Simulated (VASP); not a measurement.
# YAl3 (Pm-3m) in VASP: settings compared

One crystal, YAl3, is run at these levels: LDA, BLYP, PBEsol; tasks: single point.

All numbers are computed with VASP 6.6.1; they aren't measurements. Logs are shortened: lines on timing, memory, paths and dates and some standing lists are left out, and cuts for length are marked.

## (1) The structure

The structure is cubic, space group Pm-3m (No. 221). The conventional cell has a = 4.240 Å, b = 4.240 Å, c = 4.240 Å, α = 90.00°, β = 90.00°, γ = 90.00°. Around Y (site symmetry m-3m) lie 12 Al at 3.00 Å. Around Al (site symmetry 4/mmm) lie 4 Y at 3.00 Å and 8 Al at 3.00 Å.

The cell comes from a database or a generator and needn't be the stable form of this composition.

## (2) Single point, LDA

Contents of INCAR:

```
  PREC = Accurate
  ENCUT = 520
  EDIFF = 1E-7
  ISMEAR = -1
  SIGMA = 0.2
  LREAL = False
  LASPH = True
  NELM = 60
  ALGO = Normal
  ISIF = 2
  LWAVE = False
  LCHARG = False
  NBANDS = 18
```

Contents of KPOINTS:

```
Automatic mesh
0
Gamma
  4 4 4
  0.5 0.5 0.5
```

Contents of POSCAR:

```
YAl3
1.0
    4.2400300000      0.0000000000      0.0000000000
    0.0000000000      4.2400300000      0.0000000000
    0.0000000000      0.0000000000      4.2400300000
Y Al
1 3
Direct
    0.0000000000      0.0000000000      0.0000000000
    0.0000000000      0.5000000000      0.5000000000
    0.5000000000      0.5000000000      0.0000000000
    0.5000000000      0.0000000000      0.5000000000
```

Potentials or basis: VASP PAW LDA potentials, release 64 (Y_sv, Al).

The run is started by

```sh
$ cat potpaw_LDA.64/Y_sv/POTCAR potpaw_LDA.64/Al/POTCAR > POTCAR
$ mpirun -np 1 vasp_std > vasp.out
```

OUTCAR:

```text
PREC = Accurate
   ENCUT = 520
   EDIFF = 1E-7
   ISMEAR = -1
   LREAL = False
   LASPH = True
   NELM = 60
   ISIF = 2

 ion  position               nearest neighbor table
   1  0.000  0.000  0.000-   2 3.00   3 3.00   4 3.00   2 3.00   4 3.00   2 3.00   3 3.00   2 3.00
                             3 3.00   4 3.00   4 3.00   3 3.00
   2  0.000  0.500  0.500-   1 3.00   3 3.00   4 3.00   1 3.00   3 3.00   1 3.00   4 3.00   1 3.00
                             3 3.00   4 3.00   3 3.00   4 3.00
   3  0.500  0.500  0.000-   1 3.00   2 3.00   4 3.00   2 3.00   4 3.00   1 3.00   4 3.00   4 3.00
                             1 3.00   2 3.00   2 3.00   1 3.00
   4  0.500  0.000  0.500-   1 3.00   2 3.00   3 3.00   1 3.00   3 3.00   2 3.00   3 3.00   3 3.00
                             1 3.00   2 3.00   1 3.00   2 3.00

  LATTYP: Found a simple cubic cell.
 ALAT       =     4.2400300000

  Lattice vectors:

 A1 = (   4.2400300000,   0.0000000000,   0.0000000000)
 A2 = (   0.0000000000,   4.2400300000,   0.0000000000)
 A3 = (   0.0000000000,   0.0000000000,   4.2400300000)

Analysis of symmetry for initial positions (statically):
=====================================================================
 Subroutine PRICEL returns:
 Original cell was already a primitive cell.

 Routine SETGRP: Setting up the symmetry group for a
 simple cubic supercell.

 Subroutine GETGRP returns: Found 48 space group operations
 (whereof 48 operations were pure point group operations)
 out of a pool of 48 trial point group operations.

The static configuration has the point symmetry O_h .

Analysis of symmetry for dynamics (positions and initial velocities):
=====================================================================
 Subroutine PRICEL returns:
 Original cell was already a primitive cell.

 Routine SETGRP: Setting up the symmetry group for a
 simple cubic supercell.

 Subroutine GETGRP returns: Found 48 space group operations
 (whereof 48 operations were pure point group operations)
 out of a pool of 48 trial point group operations.

The dynamic configuration has the point symmetry O_h .

 Subroutine INISYM returns: Found 48 space group operations
 (whereof 48 operations are pure point group operations),
 and found     1 'primitive' translations

----------------------------------------------------------------------------------------

                                     Primitive cell

  volume of cell :      76.2266

  direct lattice vectors                    reciprocal lattice vectors
     4.240030000  0.000000000  0.000000000     0.235847388  0.000000000  0.000000000
     0.000000000  4.240030000  0.000000000     0.000000000  0.235847388  0.000000000
     0.000000000  0.000000000  4.240030000     0.000000000  0.000000000  0.235847388

  length of vectors
     4.240030000  4.240030000  4.240030000     0.235847388  0.235847388  0.235847388

  position of ions in fractional coordinates (direct lattice)
     0.000000000  0.000000000  0.000000000
     0.000000000  0.500000000  0.500000000
     0.500000000  0.500000000  0.000000000
     0.500000000  0.000000000  0.500000000

  ion indices of the primitive-cell ions
   primitive index   ion index
                 1           1
                 2           2
                 3           3
                 4           4

----------------------------------------------------------------------------------------

 KPOINTS: Automatic mesh

Automatic generation of k-mesh.
 Grid dimensions read from file:
 generate k-points for:    4    4    4

 Generating k-lattice:

  Cartesian coordinates                     Fractional coordinates (reciprocal lattice)
     0.058961847  0.000000000  0.000000000     0.250000000  0.000000000  0.000000000
     0.000000000  0.058961847  0.000000000     0.000000000  0.250000000  0.000000000
     0.000000000  0.000000000  0.058961847     0.000000000  0.000000000  0.250000000

  Length of vectors
     0.058961847  0.058961847  0.058961847

  Shift w.r.t. Gamma in fractional coordinates (k-lattice)
     0.500000000  0.500000000  0.500000000

 Subroutine IBZKPT returns following result:
 ===========================================

 Found      4 irreducible k-points:

 Following reciprocal coordinates:
            Coordinates               Weight
  0.125000  0.125000  0.125000      8.000000
  0.375000  0.125000  0.125000     24.000000
  0.375000  0.375000  0.125000     24.000000
  0.375000  0.375000  0.375000      8.000000
   k-points           NKPTS =      4   k-points in BZ     NKDIM =      4   number of bands    NBANDS=     18
   number of dos      NEDOS =    301   number of ions     NIONS =      4
   total plane-waves  NPLWV =  32768
   dimension x,y,z NGX =    32 NGY =   32 NGZ =   32
   dimension x,y,z NGXF=    64 NGYF=   64 NGZF=   64
   ions per type =               1   3
   NGX,Y,Z   is equivalent  to a cutoff of  12.55, 12.55, 12.55 a.u.
   NGXF,Y,Z  is equivalent  to a cutoff of  25.09, 25.09, 25.09 a.u.
 SYSTEM =  unknown system
   PREC   = accura    normal or accurate (medium, high low for compatibility)
   ISTART =      0    job   : 0-new  1-cont  2-samecut
   ICHARG =      2    charge: 1-file 2-atom 10-const
   ISPIN  =      1    spin polarized calculation?
   LNONCOLLINEAR =      F non collinear calculations
   LSORBIT =      F    spin-orbit coupling
   LASPH  =      T    aspherical Exc in radial PAW
   ENCUT  =  520.0 eV  38.22 Ry    6.18 a.u.   7.88  7.88  7.88*2*pi/ulx,y,z
   NELM   =     60;   NELMIN=  2; NELMDL= -5     # of ELM steps
   EDIFF  = 0.1E-06   stopping-criterion for ELM
   LREAL  =      F    real-space projection
   EDIFFG = 0.1E-05   stopping-criterion for IOM
   NSW    =      0    number of steps for IOM
   IBRION =     -1    ionic relax: 0-MD 1-quasi-New 2-CG
   NFREE  =      0    steps in history (QN), initial steepest desc. (CG)
   ISIF   =      2    stress and relaxation
   ISYM   =      2    0-nonsym 1-usesym 2-fastsym
   POTIM  = 0.5000    time-step for ionic-motion
   TEBEG  =    0.0;   TEEND  =   0.0 temperature during run
   PSTRESS=    0.0 pullay stress
   NELECT =      20.0000    total number of electrons
   NUPDOWN=      -1.0000    fix difference up-down
   EMIN   =  10.00;   EMAX   =-10.00  energy-range for DOS
   EFERMI =   0.00;   METHOD = LEGACY
   ISMEAR =    -1;   SIGMA  =   0.20  broadening in eV -4-tet -1-fermi 0-gaus
   EFERMI_NEDOS =   21; number of points for ismear=-14 and -15
   IALGO  =     38    algorithm
   IMIX   =      4    mixing-type and parameters
     AMIX     =   0.40;   BMIX     =  1.00
     AMIX_MAG =   1.60;   BMIX_MAG =  1.00
  volume/ion in A,a.u.               =      19.06       128.60
  Fermi-wavevector in a.u.,A,eV,Ry     =   1.048051  1.980530 14.944798  1.098412
  Thomas-Fermi vector in A             =   2.182957
   LORBIT       =      0    0 simple, 1 ext, 2 COOP (PROOUT), +10 PAW based schemes
   GGA     = CA    functional components
   LHFCALC =     F    Hartree Fock is set to
   AEXX    =    0.0000 exact exchange contribution
   IVDW    =     0    specifies the selected vdW correction
   LEPSILON=     F    determine dielectric tensor
   LRPA    =     F    only Hartree local field effects (RPA)
 non-spin polarized calculation
  energy-cutoff  :      520.00
  volume of cell :       76.23
 maximum number of plane-waves:      2063
 NGX is ok and might be reduce to    32
   NGX = 15   NGY = 15   NGZ = 15

 number of electron      20.0000003 magnetization

 Free energy of the ion-electron system (eV)
  ---------------------------------------------------
  ext. energy  EPLUGINS =         0.00000000
  ---------------------------------------------------
  free energy    TOTEN  =       -21.47841961 eV

  energy without entropy =      -21.30385071  energy(sigma->0) =      -21.39113516

 E-fermi :   6.2534     XC(G=0): -10.3970

 val. band max:        6.1182625217   @ k =   0.3750   0.1250   0.1250
 cond. band min:       6.8074315179   @ k =   0.3750   0.3750   0.1250
 fundamental gap:      0.6891689962
 Fermi energy:         6.2534483041

 k-point     1 :       0.1250    0.1250    0.1250
  band No.  band energies     occupation
      1     -35.2820      2.00000
      2     -15.5472      2.00000
      3     -15.5439      2.00000
      4     -15.5439      2.00000
      5      -2.6430      2.00000
      6       2.7712      2.00000
[... 10 lines left out ...]
     17      11.0269      0.00000
     18      11.3108      0.00000

 k-point     2 :       0.3750    0.1250    0.1250
  band No.  band energies     occupation
      1     -35.2796      2.00000
      2     -15.6140      2.00000
      3     -15.5391      2.00000
      4     -15.5372      2.00000
      5      -1.5815      2.00000
      6       0.5311      2.00000
[... 10 lines left out ...]
     17      11.4876      0.00000
     18      12.1260      0.00000

 k-point     3 :       0.3750    0.3750    0.1250
  band No.  band energies     occupation
      1     -35.2774      2.00000
      2     -15.6044      2.00000
      3     -15.6023      2.00000
      4     -15.5315      2.00000
      5      -0.7315      2.00000
      6       1.2788      2.00000
[... 10 lines left out ...]
     17      10.9636      0.00000
     18      12.8750      0.00000

 k-point     4 :       0.3750    0.3750    0.3750
  band No.  band energies     occupation
      1     -35.2752      2.00000
      2     -15.5952      2.00000
      3     -15.5923      2.00000
      4     -15.5923      2.00000
      5       0.0580      2.00000
      6       1.5771      2.00000
[... 10 lines left out ...]
     17      11.8463      0.00000
     18      13.4319      0.00000

------------------------ aborting loop because EDIFF is reached ----------------------------------------

  FORCE on cell =-STRESS in cart. coord.  units (eV):
  Direction    XX          YY          ZZ          XY          YZ          ZX
  --------------------------------------------------------------------------------------
  -------------------------------------------------------------------------------------
  Total       -1.3379673     -1.3379673     -1.3379673     -0.0000000     -0.0000000      0.0000000
  in kB      -28.1222008    -28.1222008    -28.1222008     -0.0000000     -0.0000000      0.0000000
  external PRESSURE =     -28.1222008 kB  Pullay stress =       0.0000000 kB

 VOLUME and BASIS-vectors are now :
 -----------------------------------------------------------------------------
  energy-cutoff  :      520.00
  volume of cell :       76.23
      direct lattice vectors                 reciprocal lattice vectors
     4.240030000  0.000000000  0.000000000     0.235847388  0.000000000  0.000000000
     0.000000000  4.240030000  0.000000000     0.000000000  0.235847388  0.000000000
     0.000000000  0.000000000  4.240030000     0.000000000  0.000000000  0.235847388

 POSITION                                       TOTAL-FORCE (eV/Angst)
 -----------------------------------------------------------------------------------
      0.00000      0.00000      0.00000         0.000000      0.000000      0.000000
      0.00000      2.12001      2.12001         0.000000      0.000000      0.000000
      2.12001      2.12001      0.00000         0.000000      0.000000      0.000000
      2.12001      0.00000      2.12001         0.000000      0.000000      0.000000
 -----------------------------------------------------------------------------------
    total drift:                               -0.000000      0.000000      0.000000

  FREE ENERGIE OF THE ION-ELECTRON SYSTEM (eV)
  ---------------------------------------------------
  free  energy   TOTEN  =       -21.4784196105 eV

  energy  without entropy=      -21.3038507107  energy(sigma->0) =      -21.39113516
```

Run time: 6.7 s. Hardware: 1 thread of Intel Xeon Platinum 8375C at 2.90GHz (Ice Lake), shared host; peak memory 0.15 GiB.

Results:

* Free energy: -21.4784 eV
* Pressure: -2.8 GPa
* Band gap on the k mesh: none (metal or under the smearing width)

Caveat: the k mesh is coarse (spacing up to 0.37 Å⁻¹), so the values aren't converged.

## (3) Single point, BLYP

Contents of INCAR:

```
SYSTEM = YAl3
AGGAC = 1.0
AGGAX = 1.0
ALDAC = 0.0
ALDAX = 1.0
ALGO = Normal
EDIFF = 1E-7
ENCUT = 520
GGA = B5
ISIF = 2
ISMEAR = -1
LASPH = .True.
LCHARG = .False.
LREAL = .False.
LWAVE = .False.
NBANDS = 18
NELM = 60
PREC = Accurate
SIGMA = 0.2
```

KPOINTS is that of step 2.

POSCAR is that of step 2.

Potentials or basis: VASP PAW PBE potentials, release 64 (Y_sv, Al).

The run is started by

```sh
$ cat potpaw_PBE.64/Y_sv/POTCAR potpaw_PBE.64/Al/POTCAR > POTCAR
$ mpirun -np 1 vasp_std > vasp.out
```

Wall time 25 s (1 thread of Intel Xeon Platinum 8375C at 2.90GHz (Ice Lake), shared host); peak memory 0.18 GiB.

Results (log left out):

```
Free energy            : -15.3851 eV
Pressure               : 4.7 GPa
Band gap on the k mesh : none (metal or under the smearing width)
```

Levels at points of the mesh, in eV from the Fermi level:
```csv
k point,band 6,band 7,band 8,band 9,band 10,band 11,band 12,band 13,band 14,band 15
"(0.12, 0.12, 0.12)",-3.51,-3.51,-2.44,-0.54,-0.54,1.03,1.03,2.11,3.62,3.90
```

Caveat: the k mesh is coarse (spacing up to 0.37 Å⁻¹), so the values aren't converged; the PAW data sets were made with another functional, which shifts forces and pressure a little.

(Part 1 of 2 ends here.)
